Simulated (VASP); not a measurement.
# Relaxed cell of BaF2 (Frankdicksonite) with and without spin-orbit coupling

Aim: relax BaF2 (Frankdicksonite) with and without spin-orbit coupling. The starting structure is a measured crystal structure from the Crystallography Open Database. The first relaxation on each setting starts from this cell expanded by 3 % in volume.

Method: Kohn-Sham DFT with plane waves and PAW; PBEsol and PBEsol + spin-orbit coupling, in VASP 6.6.1.

## Step 1: Set-up

The structure is cubic, space group Fm-3m (No. 225). Conventional cell: a = 6.200 Å, b = 6.200 Å, c = 6.200 Å, α = 90.00°, β = 90.00°, γ = 90.00°. Nearest to Ba lie 8 F at 2.68 Å. Nearest to F lie 4 Ba at 2.68 Å. Farther neighbours and most contacts between anions are not listed.

Coordinates:

```cif
data_structure
_symmetry_space_group_name_H-M 'Fm-3m'
_symmetry_Int_Tables_number 225
_cell_length_a 6.2001
_cell_length_b 6.2001
_cell_length_c 6.2001
_cell_angle_alpha 90.000
_cell_angle_beta 90.000
_cell_angle_gamma 90.000
_cell_volume 238.34
loop_
_atom_site_label
_atom_site_type_symbol
_atom_site_symmetry_multiplicity
_atom_site_Wyckoff_symbol
_atom_site_fract_x
_atom_site_fract_y
_atom_site_fract_z
_atom_site_occupancy
Ba1 Ba 4 a 0.00000 0.00000 0.00000 1
F1 F 8 c 0.25000 0.25000 0.75000 1
```

## Step 2: Relaxation without spin-orbit coupling

This run starts from the cell of an earlier relaxation, which isn't shown; the restart sets up the plane waves anew.

INCAR reads:

```
SYSTEM = BaF2
PREC = Accurate
ENCUT = 520
EDIFF = 1E-06
NELM = 100
ISMEAR = 0
SIGMA = 0.03
LREAL = .FALSE.
ALGO = Normal
GGA = PS
NBANDS = 18
LORBIT = 11
LWAVE = .FALSE.
LCHARG = .FALSE.
KPAR = 4
IBRION = 2
NSW = 50
ISIF = 3
EDIFFG = -0.006
LASPH = .TRUE.
```

POSCAR reads:

```
BaF2
1.0
    0.0000000000      3.0895174576      3.0895174576
    3.0895174576      0.0000000000      3.0895174576
    3.0895174576      3.0895174576      0.0000000000
Ba F
1 2
Direct
    0.0000000000      0.0000000000      0.0000000000
    0.7500000000      0.7500000000      0.7500000000
    0.2500000000      0.2500000000      0.2500000000
```

KPOINTS reads:

```
Automatic mesh
0
Gamma
6 6 6
0 0 0
```

PAW data sets: Ba_sv and F (PBE family, release 64).

On the command line:

```bash
mpirun -np 4 vasp_std
```

What it wrote:

```text
[banner, memory and clock lines left out]
running    4 mpi-ranks, on    1 nodes
 distrk:  each k-point on    1 cores,    4 groups
 distr:  one band on    1 cores,    1 groups

 POSCAR found type information on POSCAR BaF
 POSCAR found :  2 types and       3 ions
|                                                                             |
|               ----> ADVICE to this user running VASP <----                  |
|                                                                             |
|     You enforced a specific xc type in the INCAR file but a different       |
|     [... a line on the potential file left out ...]
|     I HOPE YOU KNOW WHAT YOU ARE DOING!                                     |
|                                                                             |

 LDA part: xc-table for (Slater+PW92), standard interpolation
 POSCAR, INCAR and KPOINTS ok, starting setup
 FFT: planning ... GRIDC
 FFT: planning ... GRID_SOFT
 FFT: planning ... GRID
 WAVECAR not read
 entering main loop
       N       E                     dE             d eps       ncg     rms          rms(c)
DAV:   1     0.147560849726E+03    0.14756E+03   -0.13170E+04   576   0.125E+03
DAV:   2    -0.122822782574E+02   -0.15984E+03   -0.15561E+03   736   0.272E+02
DAV:   3    -0.190537180598E+02   -0.67714E+01   -0.67540E+01   750   0.584E+01
DAV:   4    -0.191518938449E+02   -0.98176E-01   -0.98127E-01   742   0.644E+00
DAV:   5    -0.191550472869E+02   -0.31534E-02   -0.31532E-02   718   0.819E-01    0.800E+00
DAV:   6    -0.176499009562E+02    0.15051E+01   -0.67625E+00   598   0.201E+01    0.436E+00
DAV:   7    -0.176264733323E+02    0.23428E-01   -0.25935E-01   624   0.400E+00    0.220E+00
DAV:   8    -0.176314792819E+02   -0.50059E-02   -0.49927E-02   702   0.238E+00    0.276E-01
DAV:   9    -0.176384203544E+02   -0.69411E-02   -0.10635E-02   626   0.685E-01    0.138E-01
DAV:  10    -0.176417065015E+02   -0.32861E-02   -0.45830E-03   602   0.395E-01    0.393E-02
DAV:  11    -0.176416970209E+02    0.94806E-05   -0.14409E-04   730   0.917E-02    0.193E-02
DAV:  12    -0.176417359836E+02   -0.38963E-04   -0.76773E-05   596   0.525E-02    0.411E-03
DAV:  13    -0.176417360435E+02   -0.59924E-07   -0.70829E-07   638   0.608E-03
   1 F= -.17641736E+02 E0= -.17641736E+02  d E =-.176417E+02
 curvature:   0.00 expect dE= 0.000E+00 dE for cont linesearch  0.000E+00
 trial: gam= 0.00000 g(F)=  0.185E-48 g(S)=  0.999E-05 ort = 0.000E+00 (trialstep = 0.100E+01)
 search vector abs. value=  0.999E-05
 reached required accuracy - stopping structural energy minimisation
```

The job ended after 7 s (4 MPI ranks of AMD EPYC 7R43, shared host; peak memory 0.6 GiB; 23 s of CPU time).

The logs omit lines about the potential files and the build; timing stands in the text.

Parts of OUTCAR (step 2):

```text
ion  position               nearest neighbor table
   1  0.000  0.000  0.000-   2 2.68   2 2.68   2 2.68   2 2.68   3 2.68   3 2.68   3 2.68   3 2.68

  LATTYP: Found a face centered cubic cell.
 ALAT       =     6.1790349152

 Subroutine GETGRP returns: Found 48 space group operations
 (whereof 48 operations were pure point group operations)

The static configuration has the point symmetry O_h .

 Found     16 irreducible k-points:

   k-points           NKPTS =     16   k-points in BZ     NKDIM =     16   number of bands    NBANDS=     18

   dimension x,y,z NGX =    32 NGY =   32 NGZ =   32
   dimension x,y,z NGXF=    64 NGYF=   64 NGZF=   64

   ENCUT  =  520.0 eV  38.22 Ry    6.18 a.u.   8.12  8.12  8.12*2*pi/ulx,y,z

   NELECT =      24.0000    total number of electrons

 k-points in reciprocal lattice and weights: Automatic mesh
   0.00000000  0.00000000  0.00000000       0.005
   0.16666667  0.00000000  0.00000000       0.037
   0.33333333  0.00000000  0.00000000       0.037
   0.50000000  0.00000000  0.00000000       0.019
   0.16666667  0.16666667  0.00000000       0.028
   0.33333333  0.16666667  0.00000000       0.111
   0.50000000  0.16666667  0.00000000       0.111
  -0.33333333  0.16666667  0.00000000       0.111
  -0.16666667  0.16666667  0.00000000       0.056
[...]
-0.33333333  0.33333333  0.16666667       0.111
  -0.33333333  0.50000000  0.16666667       0.056

 average (electrostatic) potential at core
       1 -36.8645       2 -77.4455       3 -77.4455

 E-fermi :  -2.0195

 k-point     1 :       0.0000    0.0000    0.0000
  band No.  band energies     occupation
    ...
      8      -3.7090      2.00000
      9      -3.7090      2.00000
     10      -2.2328      2.00000
     11      -2.2327      2.00000
     12      -2.2327      2.00000
     13       4.5207      0.00000
     14       6.9957      0.00000
     15       6.9957      0.00000
     16       9.2582      0.00000
     17       9.2582      0.00000
    ...

 k-point     2 :       0.1667    0.0000    0.0000
  band No.  band energies     occupation
    ...
      8      -3.5917      2.00000
      9      -3.4138      2.00000
     10      -2.4226      2.00000
     11      -2.2695      2.00000
     12      -2.2695      2.00000
     13       5.1284      0.00000
     14       6.9860      0.00000
     15       6.9860      0.00000
     16       8.9379      0.00000
     17       9.2835      0.00000
    ...

 k-point     3 :       0.3333    0.0000    0.0000
  band No.  band energies     occupation
    ...
      8      -3.3787      2.00000
      9      -2.8269      2.00000
     10      -2.7101      2.00000
     11      -2.3154      2.00000
     12      -2.3154      2.00000
     13       6.2475      0.00000
     14       6.9935      0.00000
     15       6.9935      0.00000
     16       8.2727      0.00000
     17       9.3748      0.00000
    ...

  Total       -0.0143883     -0.0143883     -0.0143883     -0.0000000     -0.0000000      0.0000000
  in kB       -0.3908585     -0.3908585     -0.3908585     -0.0000000     -0.0000000      0.0000000
  external PRESSURE =      -0.3908585 kB  Pullay stress =       0.0000000 kB

  energy-cutoff  :      520.00
  volume of cell :       58.98
      direct lattice vectors                 reciprocal lattice vectors
     0.000000000  3.089517458  3.089517458    -0.161837571  0.161837571  0.161837571
     3.089517458  0.000000000  3.089517458     0.161837571 -0.161837571  0.161837571
     3.089517458  3.089517458  0.000000000     0.161837571  0.161837571 -0.161837571

 POSITION                                       TOTAL-FORCE (eV/Angst)
 -----------------------------------------------------------------------------------
      0.00000      0.00000      0.00000         0.000000      0.000000      0.000000
      4.63428      4.63428      4.63428        -0.000000     -0.000000     -0.000000
      1.54476      1.54476      1.54476         0.000000      0.000000      0.000000
 -----------------------------------------------------------------------------------
    total drift:                               -0.000000     -0.000000      0.000000

  FREE ENERGIE OF THE ION-ELECTRON SYSTEM (eV)
  ---------------------------------------------------
  free  energy   TOTEN  =       -17.6417360435 eV

  energy  without entropy=      -17.6417360435  energy(sigma->0) =      -17.64173604

 reached required accuracy - stopping structural energy minimisation

 total charge
# of ion       s       p       d       tot
------------------------------------------
    1        1.995   5.636   0.242   7.872
    2        1.732   4.348   0.000   6.080
    3        1.732   4.348   0.000   6.080
--------------------------------------------------
tot          5.459  14.332   0.242  20.033

[... 3 further parts left out ...]
```

CONTCAR:

```
BaF2
   1.00000000000000
     0.0000000000000000    3.0895174576000000    3.0895174576000000
     3.0895174576000000    0.0000000000000000    3.0895174576000000
     3.0895174576000000    3.0895174576000000    0.0000000000000000
  Ba              F
     1     2
Direct
     0.0000000000000000    0.0000000000000000    0.0000000000000000
     0.7500000000000000    0.7500000000000000    0.7500000000000000
     0.2500000000000000    0.2500000000000000    0.2500000000000000
```

The PAW data sets were made with PBE, which is usual practice but a small mismatch for other functionals. The run keeps the 48 symmetry operations of its start, so it cannot find a distortion of lower symmetry.

Without spin-orbit coupling the relaxed cell holds 19.660 Å³ an atom, with a = 6.179 Å.

## Step 3: Relaxation with spin-orbit coupling

Against step 2 the input has LNONCOLLINEAR = .TRUE., MAGMOM = 0 0 0 0 0 0 0 0 0, GGA_COMPAT = .FALSE. and LSORBIT = .TRUE. (also changed: NBANDS). This run starts from the cell of an earlier relaxation, which isn't shown; the restart sets up the plane waves anew.

Changes to INCAR since step 2:

```diff
@@ -10,3 +10,8 @@
 GGA = PS
-NBANDS = 18
+LNONCOLLINEAR = .TRUE.
+MAGMOM = 0 0 0 0 0 0 0 0 0
+NBANDS = 36
+GGA_COMPAT = .FALSE.
+LASPH = .TRUE.
+LSORBIT = .TRUE.
 LORBIT = 11
@@ -19,2 +24 @@
 EDIFFG = -0.006
-LASPH = .TRUE.
```

POSCAR reads:

```
BaF2
1.0
    0.0000000000      3.0898869490      3.0898869490
    3.0898869490      0.0000000000      3.0898869490
    3.0898869490      3.0898869490      0.0000000000
Ba F
1 2
Direct
    0.0000000000      0.0000000000      0.0000000000
    0.7500000000      0.7500000000      0.7500000000
    0.2500000000      0.2500000000      0.2500000000
```

KPOINTS is that of step 2.

On the command line:

```bash
mpirun -np 4 vasp_ncl
```

What it wrote:

```text
[banner, memory and clock lines left out]
running    4 mpi-ranks, on    1 nodes
[...]
[... a notice as in an earlier step ...]

 LDA part: xc-table for (Slater+PW92), standard interpolation
 POSCAR, INCAR and KPOINTS ok, starting setup
[...]
entering main loop
       N       E                     dE             d eps       ncg     rms          rms(c)
DAV:   1     0.163529696776E+03    0.16353E+03   -0.12386E+04  1152   0.124E+03
DAV:   2    -0.829302659187E+01   -0.17182E+03   -0.16262E+03  1548   0.285E+02
DAV:   3    -0.189821391701E+02   -0.10689E+02   -0.10615E+02  1432   0.706E+01
DAV:   4    -0.193465469123E+02   -0.36441E+00   -0.36416E+00  1676   0.106E+01
[...]
DAV:  12    -0.178339490458E+02   -0.27719E-04   -0.47453E-05  1352   0.579E-02    0.170E-02
DAV:  13    -0.178339604184E+02   -0.11373E-04   -0.35074E-05  1232   0.429E-02    0.974E-04
DAV:  14    -0.178339608303E+02   -0.41187E-06   -0.78992E-07  1060   0.715E-03
   1 F= -.17833961E+02 E0= -.17833961E+02  d E =-.178340E+02  mag=     0.0000     0.0000     0.0000
[...]
N       E                     dE             d eps       ncg     rms          rms(c)
DAV:   1    -0.178343131787E+02   -0.35276E-03   -0.66498E-03  1248   0.692E-01    0.149E-01
DAV:   2    -0.178339996190E+02    0.31356E-03   -0.13353E-03  1248   0.285E-01    0.256E-02
DAV:   3    -0.178339754922E+02    0.24127E-04   -0.51532E-05  1264   0.607E-02    0.144E-02
DAV:   4    -0.178339691023E+02    0.63899E-05   -0.31486E-05  1476   0.357E-02    0.429E-03
DAV:   5    -0.178339696783E+02   -0.57603E-06   -0.12395E-06  1048   0.760E-03
   2 F= -.17833970E+02 E0= -.17833970E+02  d E =-.884801E-05  mag=     0.0000    -0.0000     0.0000
 trial-energy change:   -0.000009  1 .order   -0.000014   -0.000031    0.000002
 step:   0.7364(harm=  0.9272)  dis= 0.00000  next Energy=   -17.833970 (dE=-0.927E-05)
 reached required accuracy - stopping structural energy minimisation
```

It took 40 s on 4 MPI ranks; peak memory 1.2 GiB.

OUTCAR, selected parts (step 3):

```text
  Total        0.0019949      0.0019949      0.0019949     -0.0000000      0.0000000     -0.0000000
  in kB        0.0542381      0.0542381      0.0542381     -0.0000000      0.0000000     -0.0000000
  external PRESSURE =       0.0542381 kB  Pullay stress =       0.0000000 kB

 POSITION                                       TOTAL-FORCE (eV/Angst)
 -----------------------------------------------------------------------------------
      6.17725      3.08862      3.08862        -0.000000     -0.000000      0.000000
      4.63294      4.63294      4.63294        -0.000000     -0.000000     -0.000000
      1.54431      1.54431      1.54431         0.000000      0.000000      0.000000
 -----------------------------------------------------------------------------------
    total drift:                               -0.000000     -0.000000     -0.000000

  FREE ENERGIE OF THE ION-ELECTRON SYSTEM (eV)
  ---------------------------------------------------
  free  energy   TOTEN  =       -17.8339696783 eV

  energy  without entropy=      -17.8339696783  energy(sigma->0) =      -17.83396968

 magnetization (x)
# of ion       s       p       d       tot
------------------------------------------
    1        0.000   0.000   0.000   0.000
    2        0.000  -0.000   0.000  -0.000
    3        0.000  -0.000   0.000   0.000
--------------------------------------------------
tot          0.000  -0.000   0.000   0.000

 magnetization (y)
# of ion       s       p       d       tot
------------------------------------------
    1        0.000   0.000   0.000   0.000
    2        0.000   0.000   0.000   0.000
    3        0.000   0.000   0.000   0.000
--------------------------------------------------
tot          0.000   0.000   0.000   0.000

 magnetization (z)
# of ion       s       p       d       tot
------------------------------------------
    1        0.000  -0.000   0.000   0.000
    2        0.000   0.000   0.000   0.000
    3        0.000   0.000   0.000   0.000
--------------------------------------------------
tot          0.000  -0.000   0.000   0.000

[... 1 part as in an earlier step ...]

[... 3 further parts left out ...]
[key lines of the parts left out:]
E-fermi :  -1.9176
```

With spin-orbit coupling the relaxed cell holds 19.643 Å³ an atom, with a = 6.177 Å.

## Step 4: The runs compared

```csv
run,volume (Å³/atom),a (Å),pressure left (GPa),core minutes
without spin-orbit coupling,19.66,6.179,-0.039,1.93
with spin-orbit coupling,19.643,6.1772,0.005,8.47
```

Core minutes are wall time times ranks, summed over the relaxations behind a row (those for a bulk modulus apart), on shared hosts.

## Step 5: What came out

* volume without spin-orbit coupling: 19.660 Å³/atom
* volume with spin-orbit coupling: 19.643 Å³/atom

What this shows: The run with spin-orbit coupling gives a volume -0.09 % from the one without. The relaxations stop with -0.039 and 0.005 GPa left; at a bulk modulus of 50 GPa, to name a scale, that difference alone shifts the volume by 0.09 %. The change found is no larger, so no effect on the volume is resolved. The k mesh isn't tested here. GGA_COMPAT also differs between the two, which alone can make a change this small. Further runs on this material are not shown.

[Lines on the potential files, build, host, timing and source positions are cut from VASP's logs without a mark.]

[Logs are printed without paths, hosts, clocks, repeated set-up lines and the standing remarks that a program may print on its own settings, such as how far it seeks lower states.]

[Hosts, paths, dates, database ids (printed as entryN), source tags and the programs' standing remarks are cut or masked in the printed files.]
